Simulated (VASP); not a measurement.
# Si16C16O (a cell with a defect) (O interstitial hop between voids) in VASP: single point with PBE

Aim: the single point of Si16C16O (a cell with a defect) (O interstitial hop between voids) with PBE.

Everything below comes from runs of VASP 6.6.1. Logs are shortened: lines on timing, memory, paths and dates and some standing lists are left out, and cuts for length are marked.

## Step 1: The cell of the first run

The cell holds a defect, 33 atoms: a = 7.586 Å, b = 7.586 Å, c = 7.586 Å, α = 109.47°, β = 109.47°, γ = 109.47°.

## Step 2: Single point, PBE

Contents of INCAR:

```
SYSTEM = Si16C16O
PREC     = Accurate       ! precision mode
ENCUT    = 520            ! plane-wave cutoff, eV
EDIFF    = 1E-6           ! SCF threshold, eV
ISMEAR   = -1             ! smearing method
SIGMA    = 0.01           ! smearing width, eV
LREAL    = Auto         
LASPH    = .True.         ! aspherical terms in the spheres
NELM     = 120            ! most SCF steps
ALGO     = Normal         ! electronic algorithm
ISIF     = 2              ! what is computed and relaxed
LWAVE    = .False.        ! write WAVECAR
LCHARG   = .False.        ! write CHGCAR
GGA      = PE             ! functional
NELECT   = 136.0        
NBANDS   = 89             ! bands
GGA_COMPAT= .False.
```

Contents of KPOINTS:

```
regular mesh
0
Gamma
  1 1 1
  0 0 0
```

Contents of POSCAR:

```
Si16C16O
1.0
   -4.3797050000      4.3797050000     -4.3797050000
    4.3797050000      4.3797050000      4.3797050000
    4.3797050000     -4.3797050000     -4.3797050000
Si C O
16 16 1
Direct
   -0.0047394745      0.0035787798      0.7483831674
    0.0002649722      0.2563890719      0.4996115035
   -0.0734280049      0.4948845870      0.2446138496
   -0.0000700960      0.7522466696     -0.0013581965
    0.2459250109     -0.0007183132      0.4912399351
    0.2591143696      0.2352245185      0.2452380925
    0.2583998237      0.5014256668     -0.0180862638
    0.2432513149      0.7462872499      0.7440300203
    0.4949141552     -0.0061647988      0.2455165359
    0.4862675682      0.2469358096     -0.0071647520
    0.4927382095      0.5002852932      0.7407688417
    0.5192582605      0.7654932239      0.5102774045
    0.7463185306      0.0025741460     -0.0081749798
    0.7449206054      0.2479025414      0.7480495832
    0.7403980405      0.4996471224      0.4965074132
    0.7463240104      0.7496027700      0.2452434582
   -0.0015841250      0.0001747835     -0.0038672696
   -0.0029908407      0.2533180888      0.7493049189
   -0.0119171268      0.5018558328      0.5063770277
   -0.0041978855      0.7530034557      0.2453474606
    0.2407220349     -0.0009618228      0.7424497769
    0.2463783520      0.2498001578      0.4932913290
    0.3094372795      0.5024124913      0.2474007953
    0.2455850337      0.7480058588     -0.0051779743
    0.4962579671      0.0000464643      0.4964503317
    0.5030699556      0.2415480038      0.2454119627
    0.5031151641      0.5009355653     -0.0089339350
    0.4936036788      0.7502818112      0.7437214379
    0.7488383350     -0.0002001276      0.2460178254
    0.7212869360      0.2375484194     -0.0173525386
    0.7445857655      0.5013828557      0.7468582930
    0.7539220107      0.7537129784      0.4976824923
    0.1041060985      0.4248184524      0.2241636138
```

Potentials or basis: VASP PAW PBE potentials, release 64 (Si, C, O).

Run with:

```bash
cat potpaw_PBE.64/Si/POTCAR potpaw_PBE.64/C/POTCAR potpaw_PBE.64/O/POTCAR > POTCAR
mpirun -np 1 vasp_gam > vasp.out
```

OUTCAR:

```text
SYSTEM = Si16C16O
   PREC = Accurate
   ENCUT = 520
   EDIFF = 1E-6
   ISMEAR = -1
   LREAL = Auto
   LASPH = .True.
   NELM = 120
   ISIF = 2
   GGA = PE
   NELECT = 136.0

 ion  position               nearest neighbor table
   1  0.995  0.004  0.748-  32 1.88  17 1.88  18 1.89  21 1.89  12 2.95  10 3.04  13 3.05  14 3.06
                             6 3.08   7 3.09   2 3.11   4 3.11  16 3.12  15 3.12   8 3.13   5 3.15
   2  0.000  0.256  0.500-  19 1.88  22 1.90  18 1.91  29 1.93   7 2.99   8 3.03  11 3.05   3 3.10
                             1 3.11   5 3.11  15 3.12  14 3.12   9 3.13  16 3.14  13 3.15
   3  0.927  0.495  0.245-  33 1.64  20 1.85  19 1.86  30 1.87  16 2.71  15 2.73  10 2.74  13 3.09
                             2 3.10  14 3.12   8 3.13
   4  1.000  0.752  0.999-  20 1.88  24 1.88  17 1.89  31 1.92   6 2.99   5 3.05   9 3.07   8 3.08
                            16 3.10   1 3.11  15 3.11  13 3.12  14 3.12  11 3.14
   5  0.246  0.999  0.491-  20 1.88  25 1.88  22 1.89  21 1.92   6 2.99   4 3.05   9 3.06  14 3.09
                            16 3.09  11 3.10  10 3.11   2 3.11   8 3.13  12 3.14   1 3.15
   6  0.259  0.235  0.245-  26 1.83  22 1.88  17 1.89  23 1.93  33 2.15   9 2.96  10 2.98  15 2.99
                             5 2.99   4 2.99  11 3.08   1 3.08
   7  0.258  0.501  0.982-  27 1.84  24 1.88  18 1.88  23 1.92  11 2.95   2 2.99  10 2.99   8 2.99
                            16 3.03   9 3.05   1 3.09
   8  0.243  0.746  0.744-  19 1.87  28 1.89  24 1.89  21 1.93   7 2.99   2 3.03  11 3.07   4 3.08
                            10 3.10   9 3.11  15 3.11  13 3.12   1 3.13   5 3.13   3 3.13
   9  0.495  0.994  0.246-  26 1.86  25 1.88  24 1.89  29 1.91   6 2.96   7 3.05  12 3.06   5 3.06
                             4 3.07  16 3.07   8 3.11  14 3.11  13 3.13   2 3.13  15 3.13  10 3.13
  10  0.486  0.247  0.993-  30 1.83  21 1.88  26 1.89  27 1.89   3 2.74   6 2.98   7 2.99   1 3.04
                             8 3.10   5 3.11  16 3.11  14 3.12  15 3.12  13 3.13  11 3.13   9 3.13
  11  0.493  0.500  0.741-  27 1.87  22 1.88  28 1.89  31 1.89   7 2.95  15 3.05   2 3.05   8 3.07
                            12 3.07   6 3.08   5 3.10  13 3.11  16 3.12  14 3.13  10 3.13   4 3.14
  12  0.519  0.765  0.510-  32 1.84  25 1.88  28 1.88  23 1.90   1 2.95  13 2.98  14 2.99  15 3.02
                            16 3.05   9 3.06  11 3.07   5 3.14
  13  0.746  0.003  0.992-  30 1.88  28 1.90  17 1.91  29 1.93  12 2.98  14 3.03   1 3.05   3 3.09
                            11 3.11   8 3.12   4 3.12  10 3.13   9 3.13  16 3.14   2 3.15
  14  0.745  0.248  0.748-  30 1.87  25 1.89  18 1.90  31 1.93  12 2.99  13 3.03   1 3.06   5 3.09
                             9 3.11   3 3.12  15 3.12  10 3.12   2 3.12   4 3.12  11 3.13
  15  0.740  0.500  0.497-  19 1.85  31 1.88  26 1.89  32 1.89   3 2.73   6 2.99  12 3.02  11 3.05
                            16 3.10   4 3.11   8 3.11   2 3.12  14 3.12  10 3.12   1 3.12   9 3.13
  16  0.746  0.750  0.245-  20 1.88  32 1.89  27 1.89  29 1.89   3 2.71   7 3.03  12 3.05   9 3.07
                             5 3.09   4 3.10  15 3.10  10 3.11   1 3.12  11 3.12  13 3.14   2 3.14
  17  0.998  0.000  0.996-   1 1.88   6 1.89   4 1.89  13 1.91
  18  0.997  0.253  0.749-   7 1.88   1 1.89  14 1.90   2 1.91
  19  0.988  0.502  0.506-  15 1.85   3 1.86   8 1.87   2 1.88
  20  0.996  0.753  0.245-   3 1.85   5 1.88   4 1.88  16 1.88
  21  0.241  0.999  0.742-  10 1.88   1 1.89   5 1.92   8 1.93
  22  0.246  0.250  0.493-  11 1.88   6 1.88   5 1.89   2 1.90
[... 8 lines left out ...]
  31  0.745  0.501  0.747-  15 1.88  11 1.89   4 1.92  14 1.93
  32  0.754  0.754  0.498-  12 1.84   1 1.88  16 1.89  15 1.89
  33  0.104  0.425  0.224-  23 1.39   3 1.64   6 2.15

  LATTYP: Found a body centered cubic cell.
 ALAT       =     8.7594100000

  Lattice vectors:

 A1 = (  -4.3797050000,   4.3797050000,  -4.3797050000)
 A2 = (   4.3797050000,   4.3797050000,   4.3797050000)
 A3 = (   4.3797050000,  -4.3797050000,  -4.3797050000)

Analysis of symmetry for initial positions (statically):
=====================================================================
 Subroutine PRICEL returns:
 Original cell was already a primitive cell.

 Routine SETGRP: Setting up the symmetry group for a
 body centered cubic supercell.

 Subroutine GETGRP returns: Found  1 space group operations
 (whereof  1 operations were pure point group operations)
 out of a pool of 48 trial point group operations.

The static configuration has the point symmetry C_1 .

Analysis of symmetry for dynamics (positions and initial velocities):
=====================================================================
 Subroutine PRICEL returns:
 Original cell was already a primitive cell.

 Routine SETGRP: Setting up the symmetry group for a
 body centered cubic supercell.

 Subroutine GETGRP returns: Found  1 space group operations
 (whereof  1 operations were pure point group operations)
 out of a pool of 48 trial point group operations.

The dynamic configuration has the point symmetry C_1 .

 Subroutine INISYM returns: Found  1 space group operations
 (whereof  1 operations are pure point group operations),
[... 98 lines left out ...]
     0.000000000  0.114162940 -0.114162940     1.000000000  0.000000000  0.000000000
     0.114162940  0.114162940  0.000000000     0.000000000  1.000000000  0.000000000
     0.114162940  0.000000000 -0.114162940     0.000000000  0.000000000  1.000000000

  Length of vectors
     0.161450778  0.161450778  0.161450778

  Shift w.r.t. Gamma in fractional coordinates (k-lattice)
     0.000000000  0.000000000  0.000000000

 Subroutine IBZKPT returns following result:
 ===========================================

 Found      1 irreducible k-points:

 Following reciprocal coordinates:
            Coordinates               Weight
  0.000000  0.000000  0.000000      1.000000
   k-points           NKPTS =      1   k-points in BZ     NKDIM =      1   number of bands    NBANDS=     89
   number of dos      NEDOS =    301   number of ions     NIONS =     33
   total plane-waves  NPLWV = 175616
   dimension x,y,z NGX =    56 NGY =   56 NGZ =   56
   dimension x,y,z NGXF=   112 NGYF=  112 NGZF=  112
   ions per type =              16  16   1
   NGX,Y,Z   is equivalent  to a cutoff of  12.27, 12.27, 12.27 a.u.
   NGXF,Y,Z  is equivalent  to a cutoff of  24.55, 24.55, 24.55 a.u.
 SYSTEM =  Si16C16O
   PREC   = accura    normal or accurate (medium, high low for compatibility)
   ISTART =      0    job   : 0-new  1-cont  2-samecut
   ICHARG =      2    charge: 1-file 2-atom 10-const
   ISPIN  =      1    spin polarized calculation?
   LNONCOLLINEAR =      F non collinear calculations
   LSORBIT =      F    spin-orbit coupling
   LASPH  =      T    aspherical Exc in radial PAW
   ENCUT  =  520.0 eV  38.22 Ry    6.18 a.u.  14.10 14.10 14.10*2*pi/ulx,y,z
   NELM   =    120;   NELMIN=  2; NELMDL= -5     # of ELM steps
   EDIFF  = 0.1E-05   stopping-criterion for ELM
   LREAL  =      T    real-space projection
   EDIFFG = 0.1E-04   stopping-criterion for IOM
   NSW    =      0    number of steps for IOM
   IBRION =     -1    ionic relax: 0-MD 1-quasi-New 2-CG
   NFREE  =      0    steps in history (QN), initial steepest desc. (CG)
   ISIF   =      2    stress and relaxation
   ISYM   =      2    0-nonsym 1-usesym 2-fastsym
   POTIM  = 0.5000    time-step for ionic-motion
   TEBEG  =    0.0;   TEEND  =   0.0 temperature during run
   PSTRESS=    0.0 pullay stress
   NELECT =     136.0000    total number of electrons
   NUPDOWN=      -1.0000    fix difference up-down
   EMIN   =  10.00;   EMAX   =-10.00  energy-range for DOS
   EFERMI =   0.00;   METHOD = LEGACY
   ISMEAR =    -1;   SIGMA  =   0.01  broadening in eV -4-tet -1-fermi 0-gaus
   EFERMI_NEDOS =   21; number of points for ismear=-14 and -15
   IALGO  =     38    algorithm
   IMIX   =      4    mixing-type and parameters
     AMIX     =   0.40;   BMIX     =  1.00
     AMIX_MAG =   1.60;   BMIX_MAG =  1.00
  volume/ion in A,a.u.               =      10.18        68.72
  Fermi-wavevector in a.u.,A,eV,Ry     =   1.210941  2.288346 19.951282  1.466378
  Thomas-Fermi vector in A             =   2.346472
   LORBIT       =      0    0 simple, 1 ext, 2 COOP (PROOUT), +10 PAW based schemes
   GGA     = PE    functional components
   LHFCALC =     F    Hartree Fock is set to
   AEXX    =    0.0000 exact exchange contribution
   IVDW    =     0    specifies the selected vdW correction
   LEPSILON=     F    determine dielectric tensor
   LRPA    =     F    only Hartree local field effects (RPA)
 non-spin polarized calculation
  energy-cutoff  :      520.00
  volume of cell :      336.04
 maximum number of plane-waves:      4475
   NGX = 29   NGY = 29   NGZ = 29

 number of electron     136.0000001 magnetization

 Free energy of the ion-electron system (eV)
  ---------------------------------------------------
  ext. energy  EPLUGINS =         0.00000000
  ---------------------------------------------------
  free energy    TOTEN  =      -223.84022678 eV

  energy without entropy =     -223.84022678  energy(sigma->0) =     -223.84022678

 E-fermi :   9.0869     XC(G=0): -11.4664

 val. band max:        8.8440231253   @ k =   0.0000   0.0000   0.0000
 cond. band min:       9.8138950001   @ k =   0.0000   0.0000   0.0000
 fundamental gap:      0.9698718748
 Fermi energy:         9.0869003567

 k-point     1 :       0.0000    0.0000    0.0000
  band No.  band energies     occupation
      1     -13.4269      2.00000
      2      -7.1710      2.00000
      3      -5.3135      2.00000
      4      -4.5410      2.00000
      5      -4.5244      2.00000
      6      -4.4722      2.00000
[... 72 lines left out ...]
     79      13.3791      0.00000
     80      13.4433      0.00000
 [bands above 80 left out]

------------------------ aborting loop because EDIFF is reached ----------------------------------------

  FORCE on cell =-STRESS in cart. coord.  units (eV):
  Direction    XX          YY          ZZ          XY          YZ          ZX
  --------------------------------------------------------------------------------------
  -------------------------------------------------------------------------------------
  Total       37.3956718     34.3704548     35.4374065     -8.5660055     -9.2816083      8.3228938
  in kB      178.2942565    163.8706941    168.9576827    -40.8408113    -44.2526469     39.6817089
  external PRESSURE =     170.3742111 kB  Pullay stress =       0.0000000 kB

 VOLUME and BASIS-vectors are now :
 -----------------------------------------------------------------------------
  energy-cutoff  :      520.00
  volume of cell :      336.04
      direct lattice vectors                 reciprocal lattice vectors
    -4.379705000  4.379705000 -4.379705000     0.000000000  0.114162940 -0.114162940
     4.379705000  4.379705000  4.379705000     0.114162940  0.114162940  0.000000000
     4.379705000 -4.379705000 -4.379705000     0.114162940  0.000000000 -0.114162940

 POSITION                                       TOTAL-FORCE (eV/Angst)
 -----------------------------------------------------------------------------------
     -1.06558      1.09692     -7.62097         0.010540     -0.008869      0.000461
      3.30990     -1.06408     -1.06640         0.017163     -0.014184     -0.010047
     -0.81933      5.15422     -2.96200         0.070246     -0.091814      0.099000
      3.28898      3.30026     -5.45854         0.019550     -0.001661     -0.019645
      5.45097      3.30215      1.14799        -0.010838     -0.000345      0.009992
      0.96944      1.09099     -1.17870        -0.050676      0.022900     -0.043616
[... 25 lines left out ...]
      2.17879      4.42329     -2.18062        -0.000162     -0.019370     -0.008180
      2.38640      1.33476      0.42285         0.083863      0.184200      0.226545
 -----------------------------------------------------------------------------------
    total drift:                                0.013715     -0.045406     -0.097868

  FREE ENERGIE OF THE ION-ELECTRON SYSTEM (eV)
  ---------------------------------------------------
  free  energy   TOTEN  =      -223.8402267786 eV

  energy  without entropy=     -223.8402267786  energy(sigma->0) =     -223.84022678
```

Wall time 61 s (1 thread of Intel Xeon Platinum 8259CL at 2.50GHz (Skylake/Cascade Lake), shared host); peak memory 0.4 GiB.

What came out:

| Property | Result |
| --- | --- |
| Free energy | -223.8402 eV |
| Largest force | 0.304 eV/Å |

Forces on the atoms (eV/Å):
```
Si   0.011 -0.009  0.000
Si   0.017 -0.014 -0.010
Si   0.070 -0.092  0.099
Si   0.020 -0.002 -0.020
Si  -0.011  0.000  0.010
Si  -0.051  0.023 -0.044
Si  -0.029  0.020 -0.014
Si  -0.019 -0.007 -0.011
Si   0.007 -0.003 -0.001
Si   0.009 -0.009 -0.005
Si   0.005  0.001  0.006
Si   0.008  0.012 -0.017
Si  -0.002 -0.016  0.015
Si  -0.005 -0.015 -0.010
Si  -0.009 -0.003  0.000
Si  -0.006 -0.006 -0.007
C    0.035 -0.004 -0.010
C    0.004 -0.007 -0.023
C   -0.007 -0.009 -0.001
C    0.011 -0.002  0.002
C    0.003 -0.014  0.009
C    0.009  0.000  0.032
C   -0.117  0.077 -0.148
C   -0.004 -0.006 -0.018
C   -0.006 -0.001 -0.025
C   -0.016 -0.003 -0.009
C   -0.007 -0.002 -0.005
C    0.000 -0.008 -0.007
C    0.007 -0.015 -0.019
C   -0.007 -0.040  0.017
C   -0.004 -0.010 -0.006
C    0.000 -0.019 -0.008
O    0.084  0.184  0.227
```

Caveat: the k points lie up to 1.01 Å⁻¹ apart; the cell carries a net charge on a neutralising background, which shifts energy and pressure; the cell is charged against a uniform background, so pressure and absolute levels hang on convention.
